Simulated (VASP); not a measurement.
**Li3Eu: single point with PBEsol**

Crystal: Li3Eu.

```xyz
4
Lattice="0.0000 3.8708 3.8708 3.8708 0.0000 3.8708 3.8708 3.8708 0.0000" Properties=species:S:1:pos:R:3 pbc="T T T"
Li    1.9354    1.9354    1.9354
Li    5.8062    5.8062    5.8062
Li    3.8708    3.8708    3.8708
Eu    0.0000    0.0000    0.0000
```

* Program: VASP 6.6.1
* Task: single point
* Functional: PBEsol
* Potentials or basis: VASP PAW PBE potentials, release 64 (Li_sv, Eu)
* Cutoff: 520 eV
* k mesh: 6 × 6 × 6
* Occupations: fermi-dirac, width 0.1 eV
* Spin: collinear spin, ferromagnetic start
* Starting moments: [0.0, 0.0, 0.0, 7.0] μB

- Net moment: 7.59 μB per cell
- Site moments: Li +0.01; Eu +6.70 μB
- Valence electrons inside the program's atomic spheres: Li 2.07, 2.06; Eu 14.69

Levels at points of the mesh, in eV from the Fermi level:
Spin up:
```csv
k point,band 13,band 14,band 15,band 16,band 17,band 18,band 19,band 20,band 21,band 22
"(0.00, 0.00, 0.00)",-0.43,-0.43,-0.43,0.21,0.21,0.21,1.73,1.73,3.11,3.11
"(0.50, 0.00, 0.00)",-0.46,-0.44,-0.44,-0.43,0.13,0.13,1.74,2.12,2.12,2.62
"(0.50, 0.50, 0.00)",-0.46,-0.45,-0.45,-0.43,-0.14,0.47,0.47,1.15,2.16,2.16
```
Spin down:
| k point | band 6 | band 7 | band 8 | band 9 | band 10 | band 11 | band 12 | band 13 |
| --- | --- | --- | --- | --- | --- | --- | --- | --- |
| (0.00, 0.00, 0.00) | -18.27 | -18.27 | -3.32 | 0.80 | 0.80 | 0.80 | 2.54 | 2.54 |
| (0.50, 0.00, 0.00) | -18.28 | -18.28 | -1.86 | -1.21 | 0.65 | 0.65 | 2.57 | 2.86 |
| (0.50, 0.50, 0.00) | -18.28 | -18.28 | -1.44 | -0.62 | 0.41 | 0.73 | 0.73 | 1.81 |

Run time: 3.7 min on 1 thread of Intel(R) Xeon(R) Platinum 8488C (Sapphire Rapids), with other jobs on the host, peak memory 0.36 GiB.

Caveat: spin-orbit coupling is left out, which moves the levels of the heavy elements; without U or exact exchange the f levels are misplaced, which can shift volumes. The state reached can hang on the start; a lower one may exist.
